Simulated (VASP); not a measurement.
# K3Al (I4/mmm) in VASP: single point with PBEsol

Aim: the single point of K3Al with PBEsol.

All numbers are computed with VASP 6.6.1; they aren't measurements. Logs are shortened: lines on timing, memory, paths and dates and some standing lists are left out, and cuts for length are marked.

### 1 The cell of the first run

The structure is tetragonal, space group I4/mmm (No. 139). The conventional cell has a = 5.863 Å, b = 5.863 Å, c = 11.316 Å, α = 90.00°, β = 90.00°, γ = 90.00°. Within 5.3 Å of K (site symmetry -4m2) lie 8 K at 4.07 to 4.15 Å and 4 Al at 4.07 Å. K (site symmetry 4/mmm) has 8 K at 4.07 Å and 4 Al at 4.15 Å within 5.3 Å. Within 5.3 Å of Al (site symmetry 4/mmm) lie 12 K at 4.07 to 4.15 Å.

### 2 Single point, PBEsol (Ga replaced by Al, lengths x 0.999, strained)

The input, INCAR:

```
SYSTEM = K3Al
PREC = Accurate ; ENCUT = 520
EDIFF = 1E-6 ; ISMEAR = 0
SIGMA = 0.1 ; LREAL = .FALSE.
LASPH = .TRUE. ; NELM = 100
ALGO = Normal ; ISIF = 2
LWAVE = .FALSE. ; LCHARG = .TRUE.
GGA = PS ; LELF = .TRUE.
LVHAR = .TRUE. ; NBANDS = 23
```

The input, KPOINTS:

```
regular mesh
0
G
  10 10 10
  0 0 0
```

The input, POSCAR:

```
K3Al
1.0
   -2.9313186370      2.9313186370      5.6577581460
    2.9313186370     -2.9313186370      5.6577581460
    2.9313186370      2.9313186370     -5.6577581460
K Al
3 1
Direct
    0.7500000000      0.2500000000      0.5000000000
    0.2500000000      0.7500000000      0.5000000000
    0.5000000000      0.5000000000      0.0000000000
    0.0000000000      0.0000000000      0.0000000000
```

Potentials or basis: VASP PAW PBE potentials, release 64 (K_sv, Al).

Run with:

```sh
cat potpaw_PBE.64/K_sv/POTCAR potpaw_PBE.64/Al/POTCAR > POTCAR
mpirun -np 1 vasp_std > vasp.out
```

OUTCAR:

```text
SYSTEM = K3Al
   PREC = Accurate
   ENCUT = 520
   EDIFF = 1E-6
   ISMEAR = 0
   LREAL = .FALSE.
   LASPH = .TRUE.
   NELM = 100
   ISIF = 2
   GGA = PS

 ion  position               nearest neighbor table
   1  0.750  0.250  0.500-
   2  0.250  0.750  0.500-
   3  0.500  0.500  0.000-
   4  0.000  0.000  0.000-

  LATTYP: Found a body centered tetragonal cell.
 ALAT       =     5.8626372740
 C/A-ratio  =     1.9301068381

  Lattice vectors:

 A1 = (  -2.9313186370,   2.9313186370,   5.6577581460)
 A2 = (   2.9313186370,  -2.9313186370,   5.6577581460)
 A3 = (   2.9313186370,   2.9313186370,  -5.6577581460)

Analysis of symmetry for initial positions (statically):
=====================================================================
 Subroutine PRICEL returns:
 Original cell was already a primitive cell.

 Routine SETGRP: Setting up the symmetry group for a
 body centered tetragonal supercell.

 Subroutine GETGRP returns: Found 16 space group operations
 (whereof 16 operations were pure point group operations)
 out of a pool of 16 trial point group operations.

The static configuration has the point symmetry D_4h.

Analysis of symmetry for dynamics (positions and initial velocities):
=====================================================================
 Subroutine PRICEL returns:
 Original cell was already a primitive cell.

 Routine SETGRP: Setting up the symmetry group for a
 body centered tetragonal supercell.

 Subroutine GETGRP returns: Found 16 space group operations
 (whereof 16 operations were pure point group operations)
 out of a pool of 16 trial point group operations.

The dynamic configuration has the point symmetry D_4h.

 Subroutine INISYM returns: Found 16 space group operations
 (whereof 16 operations are pure point group operations),
 and found     1 'primitive' translations

----------------------------------------------------------------------------------------

                                     Primitive cell

  volume of cell :     194.4601

  direct lattice vectors                    reciprocal lattice vectors
    -2.931318637  2.931318637  5.657758146     0.000000000  0.170571699  0.088374227
     2.931318637 -2.931318637  5.657758146     0.170571699  0.000000000  0.088374227
     2.931318637  2.931318637 -5.657758146     0.170571699  0.170571699  0.000000000

  length of vectors
[... 85 lines left out ...]
   NELM   =    100;   NELMIN=  2; NELMDL= -5     # of ELM steps
   EDIFF  = 0.1E-05   stopping-criterion for ELM
   LREAL  =      F    real-space projection
   EDIFFG = 0.1E-04   stopping-criterion for IOM
   NSW    =      0    number of steps for IOM
   IBRION =     -1    ionic relax: 0-MD 1-quasi-New 2-CG
   NFREE  =      0    steps in history (QN), initial steepest desc. (CG)
   ISIF   =      2    stress and relaxation
   ISYM   =      2    0-nonsym 1-usesym 2-fastsym
   POTIM  = 0.5000    time-step for ionic-motion
   TEBEG  =    0.0;   TEEND  =   0.0 temperature during run
   PSTRESS=    0.0 pullay stress
   NELECT =      30.0000    total number of electrons
   NUPDOWN=      -1.0000    fix difference up-down
   EMIN   =  10.00;   EMAX   =-10.00  energy-range for DOS
   EFERMI =   0.00;   METHOD = LEGACY
   ISMEAR =     0;   SIGMA  =   0.10  broadening in eV -4-tet -1-fermi 0-gaus
   EFERMI_NEDOS =   21; number of points for ismear=-14 and -15
   IALGO  =     38    algorithm
   IMIX   =      4    mixing-type and parameters
     AMIX     =   0.40;   BMIX     =  1.00
     AMIX_MAG =   1.60;   BMIX_MAG =  1.00
  volume/ion in A,a.u.               =      48.62       328.07
  Fermi-wavevector in a.u.,A,eV,Ry     =   0.878021  1.659220 10.489025  0.770922
  Thomas-Fermi vector in A             =   1.998050
   LORBIT       =      0    0 simple, 1 ext, 2 COOP (PROOUT), +10 PAW based schemes
   GGA     = PS    functional components
   LHFCALC =     F    Hartree Fock is set to
   AEXX    =    0.0000 exact exchange contribution
   IVDW    =     0    specifies the selected vdW correction
   LEPSILON=     F    determine dielectric tensor
   LRPA    =     F    only Hartree local field effects (RPA)
 non-spin polarized calculation
 Gauss-broadening in eV      SIGMA  =   0.10
  energy-cutoff  :      520.00
  volume of cell :      194.46
 maximum number of plane-waves:      5282
 NGX is ok and might be reduce to    54
   NGX = 27   NGY = 27   NGZ = 27

 number of electron      29.9999999 magnetization

 Free energy of the ion-electron system (eV)
  ---------------------------------------------------
  ext. energy  EPLUGINS =         0.00000000
  ---------------------------------------------------
  free energy    TOTEN  =        -6.18311964 eV

  energy without entropy =       -6.15540789  energy(sigma->0) =       -6.16926377

 E-fermi :   0.5934     XC(G=0):  -6.7679

 val. band max:        0.5922089134   @ k =   0.4000   0.3000   0.1000
 cond. band min:       0.5994526311   @ k =  -0.1000  -0.3000   0.1000
 fundamental gap:      0.0072437177
 Fermi energy:         0.5934298835

 k-point     1 :       0.0000    0.0000    0.0000
  band No.  band energies     occupation
      1     -31.0805      2.00000
      2     -30.9113      2.00000
      3     -30.8978      2.00000
      4     -14.7286      2.00000
      5     -14.6090      2.00000
      6     -14.6090      2.00000
[... 613 lines left out ...]
     22       4.4040      0.00000
     23       4.5813      0.00000

 [... further k-points ...]

------------------------ aborting loop because EDIFF is reached ----------------------------------------

  FORCE on cell =-STRESS in cart. coord.  units (eV):
  Direction    XX          YY          ZZ          XY          YZ          ZX
  --------------------------------------------------------------------------------------
  -------------------------------------------------------------------------------------
  Total       -0.7648183     -0.7648183     -0.7243251      0.0000000     -0.0000000      0.0000000
  in kB       -6.3014202     -6.3014202     -5.9677924      0.0000000     -0.0000000      0.0000000
  external PRESSURE =      -6.1902109 kB  Pullay stress =       0.0000000 kB

 VOLUME and BASIS-vectors are now :
 -----------------------------------------------------------------------------
  energy-cutoff  :      520.00
  volume of cell :      194.46
      direct lattice vectors                 reciprocal lattice vectors
    -2.931318637  2.931318637  5.657758146     0.000000000  0.170571699  0.088374227
     2.931318637 -2.931318637  5.657758146     0.170571699  0.000000000  0.088374227
     2.931318637  2.931318637 -5.657758146     0.170571699  0.170571699  0.000000000

 POSITION                                       TOTAL-FORCE (eV/Angst)
 -----------------------------------------------------------------------------------
      0.00000      2.93132      2.82888         0.000000     -0.000000      0.000000
      2.93132      0.00000      2.82888        -0.000000      0.000000     -0.000000
      0.00000      0.00000      5.65776        -0.000000     -0.000000     -0.000000
      0.00000      0.00000      0.00000        -0.000000     -0.000000     -0.000000
 -----------------------------------------------------------------------------------
    total drift:                                0.000000      0.000000      0.000000

  FREE ENERGIE OF THE ION-ELECTRON SYSTEM (eV)
  ---------------------------------------------------
  free  energy   TOTEN  =        -6.1831196434 eV

  energy  without entropy=       -6.1554078950  energy(sigma->0) =       -6.16926377
```

Run time: 11 min. Hardware: 1 thread of AMD EPYC 7R13 (Zen 3), shared host; peak memory 0.61 GiB.

What came out:

| Item | Value |
| --- | --- |
| Free energy | -6.1831 eV |
| Pressure | -0.6 GPa |
| Band gap on the k mesh | zero (bands 15 and 16 overlap by 1.02 eV) |

Levels at points of the mesh, in eV from the Fermi level:
```
           k point  band 12  band 13  band 14  band 15  band 16  band 17  band 18  band 19
(0.00, 0.00, 0.00)   -15.01    -4.50    -0.04     0.23     0.55     0.55     2.02     2.21
(0.50, 0.00, 0.00)   -15.00    -4.10    -1.35    -0.12     0.54     0.85     2.20     2.38
(0.50, 0.50, 0.00)   -15.00    -3.97    -0.85    -0.16     0.05     0.52     0.98     2.34
(0.50, 0.50, 0.50)   -15.01    -4.20    -1.50     0.57     0.57     0.62     1.56     2.97
```

Caveat: the cell differs from its parent crystal (Ga replaced by Al, lengths x 0.999, strained); the PAW data sets were made with another functional, which shifts forces and pressure a little.
